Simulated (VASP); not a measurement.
# GaFe3 (Pm-3m) in VASP: further runs

The runs below take GaFe3 through single point, relaxation of cell and atoms, with PBEsol.

Everything below comes from runs of VASP 6.6.1. Logs are shortened: lines on timing, memory, paths and dates and some standing lists are left out, and cuts for length are marked.

## Step 1: Starting point

Symmetry: Pm-3m, No. 221, cubic system. Conventional cell: a = 3.701 Å, b = 3.701 Å, c = 3.701 Å, α = 90.00°, β = 90.00°, γ = 90.00°. Around Ga (site symmetry m-3m) lie 12 Fe at 2.62 Å. Around Fe (site symmetry 4/mmm) lie 4 Ga at 2.62 Å and 8 Fe at 2.62 Å.

## Step 2: Single point, PBEsol, collinear spin, typed start

INCAR

```
PREC     = Accurate       # precision mode
ENCUT    = 520            # plane-wave cutoff, eV
EDIFF    = 1E-7           # SCF threshold, eV
ISMEAR   = 0              # smearing method
SIGMA    = 0.1            # smearing width, eV
LREAL    = F              # projectors in reciprocal space
LASPH    = T              # aspherical terms in the spheres
NELM     = 150            # most SCF steps
ALGO     = Normal         # electronic algorithm
ISIF     = 2              # what is computed and relaxed
LWAVE    = F              # write WAVECAR
LCHARG   = T              # write CHGCAR
ISPIN    = 2              # spin polarisation
MAGMOM   = 0 4 4 4        # initial moments
LORBIT   = 11             # projections on sites
LMAXMIX  = 4              # l up to which the mixer works
GGA      = PS             # functional
LELF     = T              # ELF
LVHAR    = T            
NBANDS   = 30             # bands
```

KPOINTS

```
Automatic mesh
0
Gamma
  6 6 6
```

POSCAR

```
GaFe3
1.0
    3.7010000000      0.0000000000      0.0000000000
    0.0000000000      3.7010000000      0.0000000000
    0.0000000000      0.0000000000      3.7010000000
Ga Fe
1 3
Direct
    0.0000000000      0.0000000000      0.0000000000
    0.0000000000      0.5000000000      0.5000000000
    0.5000000000      0.0000000000      0.5000000000
    0.5000000000      0.5000000000      0.0000000000
```

Potentials or basis: VASP PAW PBE potentials, release 64 (Ga_d, Fe).

Launch:

```bash
$ cat potpaw_PBE.64/Ga_d/POTCAR potpaw_PBE.64/Fe/POTCAR > POTCAR
$ mpirun -np 1 vasp_std > vasp.out
```

OUTCAR:

```text
PREC = Accurate
   ENCUT = 520
   EDIFF = 1E-7
   ISMEAR = 0
   LREAL = F
   LASPH = T
   NELM = 150
   ISIF = 2
   ISPIN = 2
   LORBIT = 11
   GGA = PS

 ion  position               nearest neighbor table
   1  0.000  0.000  0.000-   2 2.62   3 2.62   4 2.62   2 2.62   3 2.62   2 2.62   4 2.62   2 2.62
                             3 2.62   4 2.62   3 2.62   4 2.62
   2  0.000  0.500  0.500-   1 2.62   3 2.62   4 2.62   1 2.62   4 2.62   1 2.62   3 2.62   1 2.62
                             3 2.62   4 2.62   4 2.62   3 2.62
   3  0.500  0.000  0.500-   1 2.62   2 2.62   4 2.62   1 2.62   4 2.62   2 2.62   4 2.62   4 2.62
                             1 2.62   2 2.62   1 2.62   2 2.62
   4  0.500  0.500  0.000-   1 2.62   2 2.62   3 2.62   2 2.62   3 2.62   1 2.62   3 2.62   3 2.62
                             1 2.62   2 2.62   2 2.62   1 2.62

  LATTYP: Found a simple cubic cell.
 ALAT       =     3.7010000000

  Lattice vectors:

 A1 = (   3.7010000000,   0.0000000000,   0.0000000000)
 A2 = (   0.0000000000,   3.7010000000,   0.0000000000)
 A3 = (   0.0000000000,   0.0000000000,   3.7010000000)

Analysis of symmetry for initial positions (statically):
=====================================================================
 Subroutine PRICEL returns:
 Original cell was already a primitive cell.

 Routine SETGRP: Setting up the symmetry group for a
 simple cubic supercell.

 Subroutine GETGRP returns: Found 48 space group operations
 (whereof 48 operations were pure point group operations)
 out of a pool of 48 trial point group operations.

The static configuration has the point symmetry O_h .

Analysis of symmetry for dynamics (positions and initial velocities):
=====================================================================
 Subroutine PRICEL returns:
 Original cell was already a primitive cell.

 Routine SETGRP: Setting up the symmetry group for a
 simple cubic supercell.

 Subroutine GETGRP returns: Found 48 space group operations
 (whereof 48 operations were pure point group operations)
 out of a pool of 48 trial point group operations.

The dynamic configuration has the point symmetry O_h .

Analysis of structural, dynamic, and magnetic symmetry:
=====================================================================
 Subroutine PRICEL returns:
 Original cell was already a primitive cell.

 Routine SETGRP: Setting up the symmetry group for a
 simple cubic supercell.

 Subroutine GETGRP returns: Found 48 space group operations
 (whereof 48 operations were pure point group operations)
 out of a pool of 48 trial point group operations.

The overall configuration has the point symmetry O_h .

 Subroutine INISYM returns: Found 48 space group operations
 (whereof 48 operations are pure point group operations),
 and found     1 'primitive' translations

----------------------------------------------------------------------------------------

                                     Primitive cell

  volume of cell :      50.6941

  direct lattice vectors                    reciprocal lattice vectors
     3.701000000  0.000000000  0.000000000     0.270197244  0.000000000  0.000000000
     0.000000000  3.701000000  0.000000000     0.000000000  0.270197244  0.000000000
     0.000000000  0.000000000  3.701000000     0.000000000  0.000000000  0.270197244

  length of vectors
     3.701000000  3.701000000  3.701000000     0.270197244  0.270197244  0.270197244

  position of ions in fractional coordinates (direct lattice)
     0.000000000  0.000000000  0.000000000
     0.000000000  0.500000000  0.500000000
     0.500000000  0.000000000  0.500000000
     0.500000000  0.500000000  0.000000000

  ion indices of the primitive-cell ions
   primitive index   ion index
                 1           1
                 2           2
                 3           3
                 4           4

----------------------------------------------------------------------------------------

 KPOINTS: Automatic mesh

Automatic generation of k-mesh.
 Grid dimensions read from file:
 generate k-points for:    6    6    6

 Generating k-lattice:

  Cartesian coordinates                     Fractional coordinates (reciprocal lattice)
     0.045032874  0.000000000  0.000000000     0.166666667  0.000000000  0.000000000
     0.000000000  0.045032874  0.000000000     0.000000000  0.166666667  0.000000000
     0.000000000  0.000000000  0.045032874     0.000000000  0.000000000  0.166666667

  Length of vectors
     0.045032874  0.045032874  0.045032874

  Shift w.r.t. Gamma in fractional coordinates (k-lattice)
     0.000000000  0.000000000  0.000000000

 Subroutine IBZKPT returns following result:
 ===========================================

 Found     20 irreducible k-points:

 Following reciprocal coordinates:
            Coordinates               Weight
  0.000000  0.000000  0.000000      1.000000
  0.166667  0.000000  0.000000      6.000000
  0.333333  0.000000  0.000000      6.000000
  0.500000  0.000000  0.000000      3.000000
  0.166667  0.166667  0.000000     12.000000
  0.333333  0.166667  0.000000     24.000000
[... 12 lines left out ...]
  0.500000  0.500000  0.333333      6.000000
  0.500000  0.500000  0.500000      1.000000
   k-points           NKPTS =     20   k-points in BZ     NKDIM =     20   number of bands    NBANDS=     30
   number of dos      NEDOS =    301   number of ions     NIONS =      4
   total plane-waves  NPLWV =  21952
   dimension x,y,z NGX =    28 NGY =   28 NGZ =   28
   dimension x,y,z NGXF=    56 NGYF=   56 NGZF=   56
   ions per type =               1   3
   NGX,Y,Z   is equivalent  to a cutoff of  12.58, 12.58, 12.58 a.u.
   NGXF,Y,Z  is equivalent  to a cutoff of  25.15, 25.15, 25.15 a.u.
 SYSTEM =  unknown system
   PREC   = accura    normal or accurate (medium, high low for compatibility)
   ISTART =      0    job   : 0-new  1-cont  2-samecut
   ICHARG =      2    charge: 1-file 2-atom 10-const
   ISPIN  =      2    spin polarized calculation?
   LNONCOLLINEAR =      F non collinear calculations
   LSORBIT =      F    spin-orbit coupling
   LASPH  =      T    aspherical Exc in radial PAW
   ENCUT  =  520.0 eV  38.22 Ry    6.18 a.u.   6.88  6.88  6.88*2*pi/ulx,y,z
   NELM   =    150;   NELMIN=  2; NELMDL= -5     # of ELM steps
   EDIFF  = 0.1E-06   stopping-criterion for ELM
   LREAL  =      F    real-space projection
   EDIFFG = 0.1E-05   stopping-criterion for IOM
   NSW    =      0    number of steps for IOM
   IBRION =     -1    ionic relax: 0-MD 1-quasi-New 2-CG
   NFREE  =      0    steps in history (QN), initial steepest desc. (CG)
   ISIF   =      2    stress and relaxation
   ISYM   =      2    0-nonsym 1-usesym 2-fastsym
   POTIM  = 0.5000    time-step for ionic-motion
   TEBEG  =    0.0;   TEEND  =   0.0 temperature during run
   PSTRESS=    0.0 pullay stress
   NELECT =      37.0000    total number of electrons
   NUPDOWN=      -1.0000    fix difference up-down
   EMIN   =  10.00;   EMAX   =-10.00  energy-range for DOS
   EFERMI =   0.00;   METHOD = LEGACY
   ISMEAR =     0;   SIGMA  =   0.10  broadening in eV -4-tet -1-fermi 0-gaus
   EFERMI_NEDOS =   21; number of points for ismear=-14 and -15
   IALGO  =     38    algorithm
   IMIX   =      4    mixing-type and parameters
     AMIX     =   0.40;   BMIX     =  1.00
     AMIX_MAG =   1.60;   BMIX_MAG =  1.00
  volume/ion in A,a.u.               =      12.67        85.53
  Fermi-wavevector in a.u.,A,eV,Ry     =   1.473973  2.785406 29.559986  2.172598
  Thomas-Fermi vector in A             =   2.588801
   LORBIT       =     11    0 simple, 1 ext, 2 COOP (PROOUT), +10 PAW based schemes
   GGA     = PS    functional components
   LHFCALC =     F    Hartree Fock is set to
   AEXX    =    0.0000 exact exchange contribution
   IVDW    =     0    specifies the selected vdW correction
   LEPSILON=     F    determine dielectric tensor
   LRPA    =     F    only Hartree local field effects (RPA)
 spin polarized calculation
 Gauss-broadening in eV      SIGMA  =   0.10
  energy-cutoff  :      520.00
  volume of cell :       50.69
 maximum number of plane-waves:      1406
 NGX is ok and might be reduce to    28
   NGX = 13   NGY = 13   NGZ = 13

 number of electron      37.0000000 magnetization      12.0000000

 number of electron      37.0000019 magnetization       7.0414777

 Free energy of the ion-electron system (eV)
  ---------------------------------------------------
  ext. energy  EPLUGINS =         0.00000000
  ---------------------------------------------------
  free energy    TOTEN  =       -30.49982765 eV

  energy without entropy =      -30.49323168  energy(sigma->0) =      -30.49652967

 E-fermi :   5.9861     XC(G=0): -12.8211

 val. band max:        5.9578611349   @ k =   0.5000   0.1667   0.0000
 cond. band min:       6.0400523834   @ k =   0.5000   0.5000   0.1667
 fundamental gap:      0.0821912485
 Fermi energy:         5.9860898169

 spin component 1

 k-point     1 :       0.0000    0.0000    0.0000
  band No.  band energies     occupation
      1      -8.4763      1.00000
      2      -8.4763      1.00000
      3      -8.4395      1.00000
      4      -8.4395      1.00000
      5      -8.4395      1.00000
      6      -4.1933      1.00000
[... 22 lines left out ...]
     29      16.7040      0.00000
     30      16.7040      0.00000

 k-point     2 :       0.1667    0.0000    0.0000
  band No.  band energies     occupation
      1      -8.4714      1.00000
      2      -8.4590      1.00000
      3      -8.4381      1.00000
      4      -8.4375      1.00000
      5      -8.4375      1.00000
      6      -3.8844      1.00000
[... 586 lines left out ...]
 k-point    20 :       0.5000    0.5000    0.5000
  band No.  band energies     occupation
      1      -8.4749      1.00000
      2      -8.4749      1.00000
      3      -8.4749      1.00000
      4      -8.3732      1.00000
      5      -8.3732      1.00000
      6      -1.0091      1.00000
[... 22 lines left out ...]
     29      23.5221      0.00000
     30      23.5221      0.00000
 Fermi energy:         5.9860898169

 spin component 2

 k-point     1 :       0.0000    0.0000    0.0000
  band No.  band energies     occupation
      1      -8.4988      1.00000
      2      -8.4988      1.00000
      3      -8.4553      1.00000
      4      -8.4553      1.00000
      5      -8.4553      1.00000
      6      -4.0866      1.00000
[... 22 lines left out ...]
     29      16.8367      0.00000
     30      16.8367      0.00000

 k-point     2 :       0.1667    0.0000    0.0000
  band No.  band energies     occupation
      1      -8.4946      1.00000
      2      -8.4820      1.00000
      3      -8.4543      1.00000
      4      -8.4543      1.00000
      5      -8.4540      1.00000
      6      -3.7812      1.00000
[... 586 lines left out ...]
 k-point    20 :       0.5000    0.5000    0.5000
  band No.  band energies     occupation
      1      -8.4914      1.00000
      2      -8.4914      1.00000
      3      -8.4914      1.00000
      4      -8.3965      1.00000
      5      -8.3965      1.00000
      6      -0.4550      1.00000
[... 22 lines left out ...]
     29      23.5354      0.00000
     30      23.5354      0.00000

------------------------ aborting loop because EDIFF is reached ----------------------------------------

  FORCE on cell =-STRESS in cart. coord.  units (eV):
  Direction    XX          YY          ZZ          XY          YZ          ZX
  --------------------------------------------------------------------------------------
  -------------------------------------------------------------------------------------
  Total       -4.2181638     -4.2181638     -4.2181638      0.0000000      0.0000000     -0.0000000
  in kB     -133.3143106   -133.3143106   -133.3143106      0.0000000      0.0000000     -0.0000000
  external PRESSURE =    -133.3143106 kB  Pullay stress =       0.0000000 kB

 VOLUME and BASIS-vectors are now :
 -----------------------------------------------------------------------------
  energy-cutoff  :      520.00
  volume of cell :       50.69
      direct lattice vectors                 reciprocal lattice vectors
     3.701000000  0.000000000  0.000000000     0.270197244  0.000000000  0.000000000
     0.000000000  3.701000000  0.000000000     0.000000000  0.270197244  0.000000000
     0.000000000  0.000000000  3.701000000     0.000000000  0.000000000  0.270197244

 POSITION                                       TOTAL-FORCE (eV/Angst)
 -----------------------------------------------------------------------------------
      0.00000      0.00000      0.00000         0.000000      0.000000      0.000000
      0.00000      1.85050      1.85050         0.000000      0.000000      0.000000
      1.85050      0.00000      1.85050         0.000000      0.000000      0.000000
      1.85050      1.85050      0.00000         0.000000      0.000000      0.000000
 -----------------------------------------------------------------------------------
    total drift:                               -0.000000      0.000000      0.000000

  FREE ENERGIE OF THE ION-ELECTRON SYSTEM (eV)
  ---------------------------------------------------
  free  energy   TOTEN  =       -30.4998276550 eV

  energy  without entropy=      -30.4932316780  energy(sigma->0) =      -30.49652967

 total charge

# of ion       s       p       d       tot
------------------------------------------
    1        0.883   0.886  10.011  11.779
    2        0.430   0.468   6.216   7.115
    3        0.430   0.468   6.216   7.115
    4        0.430   0.468   6.216   7.115
--------------------------------------------------
tot          2.174   2.290  28.660  33.123

 magnetization (x)

# of ion       s       p       d       tot
------------------------------------------
    1       -0.013  -0.142   0.014  -0.140
    2       -0.001  -0.013   2.405   2.391
    3       -0.001  -0.013   2.405   2.391
    4       -0.001  -0.013   2.405   2.391
--------------------------------------------------
tot         -0.015  -0.181   7.228   7.033
```

Wall time 52 s (1 thread of Intel Xeon Platinum 8488C (Sapphire Rapids), shared host); peak memory 0.19 GiB.

Results:

```yaml
Free_energy: -30.4998 eV
Pressure: -13.3 GPa
Band_gap_on_the_k_mesh: none (metal or under the smearing width)
Net_moment: 7.04 μB per cell
Site_moments: Ga -0.14; Fe +2.39 μB
Valence_electrons_inside_the_program's_atomic_spheres: Ga 11.78; Fe 7.12
```

Levels at points of the mesh, in eV from the Fermi level:
Spin up:
```
           k point  band 19  band 20  band 21  band 22  band 23  band 24  band 25  band 26
(0.00, 0.00, 0.00)    -0.23    -0.23    -0.23     0.38     0.38     0.38     4.93     7.04
(0.50, 0.00, 0.00)    -1.62    -1.56    -1.15    -0.23     4.61     4.61     5.75     5.91
(0.50, 0.50, 0.00)    -1.61    -1.28    -1.21    -1.11     0.56     0.56     6.86     7.30
(0.50, 0.50, 0.50)    -1.64    -1.64    -0.51    -0.51    -0.51    -0.29     1.33     4.36
```
Spin down:
```tsv
k point	band 13	band 14	band 15	band 16	band 17	band 18
(0.00, 0.00, 0.00)	0.48	0.48	0.48	0.63	0.63	0.63
(0.50, 0.00, 0.00)	-0.54	-0.54	-0.07	0.22	0.62	0.62
(0.50, 0.50, 0.00)	-1.03	-0.37	-0.37	0.37	0.63	0.63
(0.50, 0.50, 0.50)	-0.42	-0.42	-0.42	-0.04	0.82	0.82
```

Caveat: the PAW data sets were made with another functional, which shifts forces and pressure a little.

(Continued in part 2 of 2.)
